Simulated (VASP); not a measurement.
# ScAl3: vacancies and antisites compared

Aim: formation energies of the vacancies and antisites of ScAl3, in the two limits of its composition. The start is a computed cell from the Materials Project.

Program: VASP 6.6.1. Level of theory: PBE; plane waves and PAW (Sc_sv, Al), in the first sound run; inputs show where later runs differ. Results are calculated unless marked as measured.

Report form: the programs' logs are mostly left out.

## Step 1: The host crystal

The structure is cubic, space group Pm-3m (No. 221). Conventional cell: a = 4.088 Å, b = 4.088 Å, c = 4.088 Å, α = 90.00°, β = 90.00°, γ = 90.00°. Sc has 12 Al at 2.89 Å nearest. Nearest to Al lie 4 Sc at 2.89 Å and 8 Al at 2.89 Å. Farther neighbours are not listed.

Coordinates:

```cif
data_structure
_symmetry_space_group_name_H-M 'Pm-3m'
_symmetry_Int_Tables_number 221
_cell_length_a 4.0878
_cell_length_b 4.0878
_cell_length_c 4.0878
_cell_angle_alpha 90.000
_cell_angle_beta 90.000
_cell_angle_gamma 90.000
_cell_volume 68.31
loop_
_atom_site_label
_atom_site_type_symbol
_atom_site_symmetry_multiplicity
_atom_site_Wyckoff_symbol
_atom_site_fract_x
_atom_site_fract_y
_atom_site_fract_z
_atom_site_occupancy
Sc1 Sc 1 a 0.00000 0.00000 0.00000 1
Al1 Al 3 c 0.50000 0.50000 0.00000 1
```

## Step 2: Relaxing the host crystal

The later steps need the crystal at this functional's own lattice; a raised cutoff keeps the stress reliable while the cell changes.

INCAR reads:

```
SYSTEM = ScAl3
PREC = Accurate
ENCUT = 350
EDIFF = 1E-06
NELM = 120
ISMEAR = 1
SIGMA = 0.15
LREAL = .FALSE.
ALGO = Normal
GGA = PE
NBANDS = 16
LASPH = .TRUE.
LORBIT = 11
LWAVE = .FALSE.
LCHARG = .FALSE.
KPAR = 8
IBRION = 2
NSW = 40
ISIF = 3
EDIFFG = -0.02
POTIM = 0.4
```

POSCAR reads:

```
ScAl3
1.0
    4.0878065700      0.0000000000      0.0000000000
    0.0000000000      4.0878065700      0.0000000000
    0.0000000000      0.0000000000      4.0878065700
Sc Al
1 3
Direct
    0.0000000000      0.0000000000      0.0000000000
    0.5000000000      0.5000000000      0.0000000000
    0.0000000000      0.5000000000      0.5000000000
    0.5000000000      0.0000000000      0.5000000000
```

KPOINTS reads:

```
Automatic mesh
0
Gamma
6 6 6
0 0 0
```

Potentials, in the order of the species: Sc_sv and Al (PBE family, release 64).

Command:

```
$ mpirun -np 8 vasp_std
```

Run time: 9.6 s. Hardware: 8 MPI ranks of Intel Xeon Platinum 8488C (Sapphire Rapids), shared host; peak memory 1.3 GiB; 69 s of CPU time.

The k-mesh is coarse for a metal. The run keeps the 48 symmetry operations of its start, so it cannot find a distortion of lower symmetry.

The steps of the relaxation:

```
step  energy less that of the first step (eV)  largest force (eV/Å)  pressure (GPa)  volume (Å³)
   1                                   0.0000                0.0000            0.94        68.31
   2                                  -0.0021                0.0000           -0.07        69.10
```

```
conventional cell, symmetrised  before  after  change
                         a (Å)   4.088  4.104  +0.4 %
                         b (Å)   4.088  4.104  +0.4 %
                         c (Å)   4.088  4.104  +0.4 %
              volume (Å³/atom)   17.08  17.27  +1.2 %
```

Final coordinates:

```
Sc Al
1.0
     4.10354    0.00000    0.00000
     0.00000    4.10354    0.00000
     0.00000    0.00000    4.10354
Sc Al
1 3
Cartesian
  0.0000 0.0000 0.0000
  2.0518 2.0518 0.0000
  0.0000 2.0518 2.0518
  2.0518 0.0000 2.0518
```

This step gave:

| Item | Value |
| --- | --- |
| electronic cycles | 20 |
| electrons | 20 |
| free energy (TOTEN) | -19.28 eV |
| energy at zero smearing | -19.28 eV |
| Fermi energy | 7.306 eV |
| metallic | yes |

The run ended after 2 ionic steps, 0.002 eV below its first step, once forces and stress met EDIFFG = -0.02.

## Step 3: The perfect supercell

System of this step: ScAl3. It takes space group Pm-3m (No. 221, cubic). The conventional cell has a = 4.104 Å, b = 4.104 Å, c = 4.104 Å, α = 90.00°, β = 90.00°, γ = 90.00°. Nearest to Sc lie 12 Al at 2.90 Å. Nearest to Al lie 8 Al at 2.90 Å and 4 Sc at 2.90 Å. Farther neighbours are not listed.

The same cell, mesh and cutoff without the defect give the energy to subtract and, in a gapped host, the band edges to count from, so that most errors cancel.

INCAR reads:

```
SYSTEM = ScAl3
PREC = Normal
ENCUT = 300
EDIFF = 1E-05
NELM = 120
ISMEAR = 1
SIGMA = 0.2
LREAL = Auto
ALGO = Fast
GGA = PE
NBANDS = 104
LASPH = .TRUE.
LORBIT = 11
LWAVE = .FALSE.
LCHARG = .FALSE.
KPAR = 4
NCORE = 2
```

POSCAR reads:

```
ScAl3
1.0
    8.2070806470      0.0000000000      0.0000000000
    0.0000000000      8.2070806470      0.0000000000
    0.0000000000      0.0000000000      8.2070806470
Sc Al
8 24
Direct
    0.0000000000      0.0000000000      0.0000000000
    0.0000000000      0.0000000000      0.5000000000
    0.0000000000      0.5000000000      0.0000000000
    0.0000000000      0.5000000000      0.5000000000
    0.5000000000      0.0000000000      0.0000000000
    0.5000000000      0.0000000000      0.5000000000
    0.5000000000      0.5000000000      0.0000000000
    0.5000000000      0.5000000000      0.5000000000
    0.2500000000      0.2500000000      0.0000000000
    0.2500000000      0.2500000000      0.5000000000
    0.2500000000      0.7500000000      0.0000000000
    0.2500000000      0.7500000000      0.5000000000
    0.7500000000      0.2500000000      0.0000000000
    0.7500000000      0.2500000000      0.5000000000
    0.7500000000      0.7500000000      0.0000000000
    0.7500000000      0.7500000000      0.5000000000
    0.0000000000      0.2500000000      0.2500000000
    0.0000000000      0.2500000000      0.7500000000
    0.0000000000      0.7500000000      0.2500000000
    0.0000000000      0.7500000000      0.7500000000
    0.5000000000      0.2500000000      0.2500000000
    0.5000000000      0.2500000000      0.7500000000
    0.5000000000      0.7500000000      0.2500000000
    0.5000000000      0.7500000000      0.7500000000
    0.2500000000      0.0000000000      0.2500000000
    0.2500000000      0.0000000000      0.7500000000
    0.2500000000      0.5000000000      0.2500000000
    0.2500000000      0.5000000000      0.7500000000
    0.7500000000      0.0000000000      0.2500000000
    0.7500000000      0.0000000000      0.7500000000
    0.7500000000      0.5000000000      0.2500000000
    0.7500000000      0.5000000000      0.7500000000
```

KPOINTS reads:

```
Automatic mesh
0
Monkhorst-Pack
3 3 3
0 0 0
```

Command:

```
$ mpirun -np 8 vasp_std
```

Run time: 28 s. Hardware: 8 MPI ranks; peak memory 1.8 GiB; 3.6 min of CPU time.

This step gave:

```yaml
electrons: 160
free_energy_toten: -154.2069 eV
energy_at_zero_smearing: -154.1909 eV
fermi_energy: 7.301 eV
```

The host is treated as a metal, as its relaxation found a gap under 0.3 eV or none, and only the neutral defect is run.

## Step 4: Reference Al

This step: PBE; plane waves and PAW (Al) (VASP 6.6.1).

System of this step: Al. The structure is cubic, space group Fm-3m (No. 225). Conventional cell: a = 4.050 Å, b = 4.050 Å, c = 4.050 Å, α = 90.00°, β = 90.00°, γ = 90.00°. Al has 12 Al at 2.86 Å nearest.

The reference for Al is its crystal, relaxed at the cutoff of the large cell.

INCAR reads:

```
SYSTEM = Al
PREC = Normal
ENCUT = 300
EDIFF = 1E-05
NELM = 120
ISMEAR = 1
SIGMA = 0.1
LREAL = Auto
ALGO = Fast
GGA = PE
NBANDS = 7
LORBIT = 11
LWAVE = .FALSE.
LCHARG = .FALSE.
KPAR = 8
IBRION = 2
NSW = 25
ISIF = 3
EDIFFG = -0.02
POTIM = 0.4
```

POSCAR reads:

```
Al
1.0
    0.0000000000      2.0250000000      2.0250000000
    2.0250000000      0.0000000000      2.0250000000
    2.0250000000      2.0250000000      0.0000000000
Al
1
Direct
    0.0000000000      0.0000000000      0.0000000000
```

KPOINTS reads:

```
Automatic mesh
0
Gamma
11 11 11
0 0 0
```

The projector-augmented-wave data sets are Al (PBE family, release 64).

Command:

```
$ mpirun -np 8 vasp_std
```

Wall time 1.6 s (8 MPI ranks); peak memory 0.74 GiB.

This run has no spin polarisation. Its electron count is odd, so without a moment it is a metal by construction.

The steps of the relaxation:

```
step  energy less that of the first step (eV)  largest force (eV/Å)  pressure (GPa)  volume (Å³)
   1                                   0.0000                0.0000           -0.79        16.61
   2                                  -0.0004                0.0000            0.00        16.45
```

```
conventional cell, symmetrised  before  after  change
                         a (Å)   4.050  4.037  -0.3 %
                         b (Å)   4.050  4.037  -0.3 %
                         c (Å)   4.050  4.037  -0.3 %
              volume (Å³/atom)   16.61  16.45  -0.9 %
```

Final coordinates:

```xyz
1
Lattice="0.0000 2.0186 2.0186 2.0186 0.0000 2.0186 2.0186 2.0186 0.0000" Properties=species:S:1:pos:R:3 pbc="T T T"
Al    0.0000    0.0000    0.0000
```

This step gave:

| Property | Result |
| --- | --- |
| electronic cycles | 13 |
| electrons | 3 |
| free energy (TOTEN) | -3.750 eV |
| energy at zero smearing | -3.750 eV |
| Fermi energy | 8.050 eV |

The run ended after 2 ionic steps, 0.000 eV below its first step, once forces and stress met EDIFFG = -0.02.

Energy at zero smearing: -3.74987 eV.

## Step 5: Reference Sc

This step: PBE; plane waves and PAW (Sc_sv) (VASP 6.6.1).

System of this step: Sc. It takes space group P6_3/mmc (No. 194, hexagonal). Conventional cell: a = 3.310 Å, b = 3.310 Å, c = 5.276 Å, α = 90.00°, β = 90.00°, γ = 120.00°. Nearest to Sc lie 12 Sc at 3.26 to 3.31 Å.

The reference for Sc is its crystal, relaxed at the cutoff of the large cell.

Changes to INCAR since step 4:

```diff
@@ -1,2 +1,2 @@
-SYSTEM = Al
+SYSTEM = Sc
 PREC = Normal
@@ -10,3 +10,4 @@
 GGA = PE
-NBANDS = 7
+NBANDS = 17
+LASPH = .TRUE.
 LORBIT = 11
```

POSCAR reads:

```
Sc
1.0
    3.3100000000      0.0000000000      0.0000000000
   -1.6550000000      2.8665440865      0.0000000000
    0.0000000000      0.0000000000      5.2761400000
Sc
2
Direct
    0.0000000000      0.0000000000      0.0000000000
    0.3333333333      0.6666666667      0.5000000000
```

KPOINTS reads:

```
Automatic mesh
0
Gamma
9 9 5
0 0 0
```

PAW data sets: Sc_sv (PBE family, release 64).

Command:

```
$ mpirun -np 8 vasp_std
```

Run time: 14 s. Hardware: 8 MPI ranks; peak memory 0.95 GiB; 1.8 min of CPU time.

The run keeps the 24 symmetry operations of its start, so it cannot find a distortion of lower symmetry.

The steps of the relaxation:

```
step  energy less that of the first step (eV)  largest force (eV/Å)  pressure (GPa)  volume (Å³)
   1                                   0.0000                0.0000           -1.10        50.06
   2                                  -0.0065                0.0000           -0.16        49.07
   3                                  -0.0069                0.0000            0.18        48.79
   4                                  -0.0069                0.0000            0.21        48.76
   5                                  -0.0077                0.0000            0.04        48.86
   6                                  -0.0079                0.0000           -0.06        48.95
```

```
conventional cell, symmetrised  before  after  change
                         a (Å)   3.310  3.310  -0.0 %
                         b (Å)   3.310  3.310  -0.0 %
                         c (Å)   5.276  5.159  -2.2 %
              volume (Å³/atom)   25.03  24.47  -2.2 %
```

Final coordinates:

```cif
data_structure
_symmetry_space_group_name_H-M 'P 1'
_symmetry_Int_Tables_number 1
_cell_length_a 3.3100
_cell_length_b 3.3100
_cell_length_c 5.1586
_cell_angle_alpha 90.000
_cell_angle_beta 90.000
_cell_angle_gamma 120.000
_cell_volume 48.95
loop_
_atom_site_label
_atom_site_type_symbol
_atom_site_fract_x
_atom_site_fract_y
_atom_site_fract_z
_atom_site_occupancy
Sc1 Sc 0.00000 0.00000 0.00000 1
Sc2 Sc 0.33333 0.66667 0.50000 1
```

Numbers from this step:

| Item | Value |
| --- | --- |
| electronic cycles | 44 |
| electrons | 22 |
| free energy (TOTEN) | -12.50 eV |
| energy at zero smearing | -12.50 eV |
| Fermi energy | 3.732 eV |

The run ended after 6 ionic steps, 0.008 eV below its first step, once forces and stress met EDIFFG = -0.02.

Energy at zero smearing: -12.49714 eV.

## Step 6: The defect cell, 31 atoms, defect Sc vacancy

This step: PBE; plane waves and PAW (Sc_sv, Al) (VASP 6.6.1).

System of this step: Sc7Al24. The cell holds 31 atoms: 7 Sc and 24 Al. Cell: a = 8.207 Å, b = 8.207 Å, c = 8.207 Å, α = 90.0°, β = 90.0°, γ = 90.0°. It derives from ScAl3. Nearest the centre at fractional (0.000, 0.000, 0.000): Al16 at 2.90 Å, Al29 at 2.90 Å, Al28 at 2.90 Å, Al25 at 2.90 Å, Al24 at 2.90 Å, Al19 at 2.90 Å, Al18 at 2.90 Å, Al8 at 2.90 Å.

The host is treated as a metal, since its gap is under 0.3 eV or closed. The run keeps 48 symmetry operations, which cuts the number of k-points but bars distortions that break them. The atoms relax at the host's fixed cell.

INCAR reads:

```
SYSTEM = Sc7Al24
PREC = Normal
ENCUT = 300
EDIFF = 1E-05
NELM = 120
ISMEAR = 1
SIGMA = 0.2
LREAL = Auto
ALGO = Fast
GGA = PE
NBANDS = 96
LASPH = .TRUE.
LORBIT = 11
LWAVE = .FALSE.
LCHARG = .TRUE.
KPAR = 4
NCORE = 2
IBRION = 2
NSW = 50
ISIF = 2
EDIFFG = -0.03
POTIM = 0.4
MAXMIX = 40
ISYM = 2
```

POSCAR reads:

```
Sc7Al24
1.0
    8.2070806470      0.0000000000      0.0000000000
    0.0000000000      8.2070806470      0.0000000000
    0.0000000000      0.0000000000      8.2070806470
Sc Al
7 24
Direct
    0.0000000000      0.0000000000      0.5000000000
    0.0000000000      0.5000000000      0.0000000000
    0.0000000000      0.5000000000      0.5000000000
    0.5000000000      0.0000000000      0.0000000000
    0.5000000000      0.0000000000      0.5000000000
    0.5000000000      0.5000000000      0.0000000000
    0.5000000000      0.5000000000      0.5000000000
    0.2500000000      0.2500000000      0.0000000000
    0.2500000000      0.2500000000      0.5000000000
    0.2500000000      0.7500000000      0.0000000000
    0.2500000000      0.7500000000      0.5000000000
    0.7500000000      0.2500000000      0.0000000000
    0.7500000000      0.2500000000      0.5000000000
    0.7500000000      0.7500000000      0.0000000000
    0.7500000000      0.7500000000      0.5000000000
    0.0000000000      0.2500000000      0.2500000000
    0.0000000000      0.2500000000      0.7500000000
    0.0000000000      0.7500000000      0.2500000000
    0.0000000000      0.7500000000      0.7500000000
    0.5000000000      0.2500000000      0.2500000000
    0.5000000000      0.2500000000      0.7500000000
    0.5000000000      0.7500000000      0.2500000000
    0.5000000000      0.7500000000      0.7500000000
    0.2500000000      0.0000000000      0.2500000000
    0.2500000000      0.0000000000      0.7500000000
    0.2500000000      0.5000000000      0.2500000000
    0.2500000000      0.5000000000      0.7500000000
    0.7500000000      0.0000000000      0.2500000000
    0.7500000000      0.0000000000      0.7500000000
    0.7500000000      0.5000000000      0.2500000000
    0.7500000000      0.5000000000      0.7500000000
```

KPOINTS reads:

```
Automatic mesh
0
Monkhorst-Pack
3 3 3
0 0 0
```

PAW data sets: Sc_sv and Al (PBE family, release 64).

Command:

```
$ mpirun -np 8 vasp_std
```

Elapsed: 86 s, on 8 MPI ranks; peak memory 2 GiB.

Relaxation path:

```
step  energy less that of the first step (eV)  largest force (eV/Å)
   1                                   0.0000                0.4317
   2                                  -0.0798                0.3392
   3                                  -0.1804                0.1436
   4                                  -0.1345                0.2578
   5                                  -0.2001                0.0331
   6                                  -0.2003                0.0347
   7                                  -0.2010                0.0151
```

The atoms that moved most (Å):

```
atom      dx      dy      dz  length
Al16   0.000  -0.050  -0.050   0.071
Al19   0.000   0.050   0.050   0.071
Al14   0.050   0.050   0.000   0.071
Al12   0.050  -0.050   0.000   0.071
Al10  -0.050   0.050   0.000   0.071
Al17   0.000  -0.050   0.050   0.071
 Al8  -0.050  -0.050   0.000   0.071
Al18   0.000   0.050  -0.050   0.071
```

The relaxed structure:

```xyz
31
Lattice="8.2071 0.0000 0.0000 0.0000 8.2071 0.0000 0.0000 0.0000 8.2071" Properties=species:S:1:pos:R:3 pbc="T T T"
Sc    0.0000    0.0000    4.1035
Sc    0.0000    4.1035    0.0000
Sc    0.0000    4.1035    4.1035
Sc    4.1035    0.0000    0.0000
Sc    4.1035    0.0000    4.1035
Sc    4.1035    4.1035    0.0000
Sc    4.1035    4.1035    4.1035
Al    2.0018    2.0018    0.0000
Al    2.0425    2.0425    4.1035
Al    2.0018    6.2053    0.0000
Al    2.0425    6.1645    4.1035
Al    6.2053    2.0018    0.0000
Al    6.1645    2.0425    4.1035
Al    6.2053    6.2053    0.0000
Al    6.1645    6.1645    4.1035
Al    0.0000    2.0018    2.0018
Al    0.0000    2.0018    6.2053
Al    0.0000    6.2053    2.0018
Al    0.0000    6.2053    6.2053
Al    4.1035    2.0425    2.0425
Al    4.1035    2.0425    6.1645
Al    4.1035    6.1645    2.0425
Al    4.1035    6.1645    6.1645
Al    2.0018    0.0000    2.0018
Al    2.0018    0.0000    6.2053
Al    2.0425    4.1035    2.0425
Al    2.0425    4.1035    6.1645
Al    6.2053    0.0000    2.0018
Al    6.2053    0.0000    6.2053
Al    6.1645    4.1035    2.0425
Al    6.1645    4.1035    6.1645
```

Numbers from this step:

```
electronic cycles       : 68
electrons               : 149
free energy (TOTEN)     : -145.7728 eV
energy at zero smearing : -145.7612 eV
Fermi energy            : 6.824 eV
```

Valence density in the ac plane at fractional y = 0.000, through the centre, with atoms of Sc and Al within 0.45 Å of it. It is the smooth field of the valence electrons, not physical close to the nuclei.

Values in units of 1e0 e/Å³, 12 rows by 16 columns, each cell a mean:
```
0.0 0.0 0.1 0.1 0.1 0.2 0.6 3.4 4.6 1.4 0.2 0.2 0.1 0.1 0.0 0.0
0.1 0.1 0.1 0.2 0.2 0.2 0.2 0.3 0.3 0.2 0.2 0.2 0.2 0.1 0.1 0.1
0.1 0.1 0.2 0.1 0.1 0.2 0.2 0.1 0.1 0.2 0.2 0.1 0.0 0.1 0.2 0.1
0.1 0.2 0.2 0.1 0.1 0.2 0.2 0.1 0.1 0.2 0.2 0.2 0.1 0.2 0.2 0.1
0.8 0.3 0.2 0.2 0.2 0.2 0.2 0.6 0.8 0.3 0.2 0.2 0.2 0.2 0.2 0.6
6.6 1.9 0.2 0.1 0.1 0.1 0.8 4.9 6.6 1.9 0.2 0.1 0.1 0.1 0.8 4.9
4.6 1.4 0.2 0.1 0.1 0.1 0.6 3.4 4.6 1.4 0.2 0.1 0.1 0.1 0.6 3.4
0.3 0.2 0.2 0.2 0.2 0.2 0.2 0.3 0.3 0.2 0.2 0.2 0.2 0.2 0.2 0.3
0.1 0.2 0.2 0.1 0.1 0.2 0.2 0.1 0.1 0.2 0.2 0.1 0.1 0.2 0.2 0.1
0.1 0.1 0.2 0.1 0.1 0.2 0.2 0.1 0.1 0.2 0.2 0.1 0.1 0.1 0.1 0.1
0.0 0.1 0.1 0.2 0.2 0.2 0.2 0.6 0.8 0.3 0.2 0.2 0.2 0.1 0.1 0.0
0.0 0.0 0.1 0.1 0.1 0.2 0.8 4.9 6.6 1.9 0.2 0.1 0.1 0.1 0.0 0.0
```
Columns run along a (8.2 Å), rows up along c (8.2 Å). Atoms in or near the plane, at fractional coordinates: Sc at (0.00, 0.50), Sc at (0.50, 0.00), Sc at (0.50, 0.50), Al at (0.24, 0.24), Al at (0.24, 0.76), Al at (0.76, 0.24), Al at (0.76, 0.76).

The run ended after 7 ionic steps, 0.201 eV below its first step, once the forces on the free atoms met EDIFFG = -0.03.

The 12 first neighbours (Al) lie 2.90 Å from the site in the perfect crystal and 2.83 Å on average after the relaxation (-2.4 %).

## Step 7: Energies of this defect, 31 atoms, defect vacancy, element Sc

This step: point defect, PBE; plane waves and PAW (VASP 6.6.1).

This step runs nothing: it gathers the runs above.

This step gave:

| Quantity | Value |
| --- | --- |
| formation energy of the neutral defect | 2.181 eV |
| host formation enthalpy | -0.4439 eV/atom |

Formation energy:

```
formation energy (eV)  largest move (Å)
                2.181           0.07067
```

E_f is E(defect cell) less E(perfect cell), corrected for the atoms exchanged with their references.

References, in eV an atom: Al -3.750 (crystal Fm-3m) and Sc -6.249 (crystal P6_3/mmc). They were run at the supercell's cutoff and functional, without U, and count each element from its own phase.

[end of part 1 of 2]

[Lines on the potential files, build, host, timing and source positions are cut from VASP's logs without a mark.]

[Logs are printed without paths, hosts, clocks, repeated set-up lines and the standing remarks that a program may print on its own settings, such as how far it seeks lower states.]

[Hosts, paths, dates, database ids (printed as entryN), source tags and the programs' standing remarks are cut or masked in the printed files.]

[Runs that stopped without an error message from VASP are left out.]

[In band tables of VASP the shares of atoms and orbitals are scaled to a sum of 1 inside the atoms' spheres.]
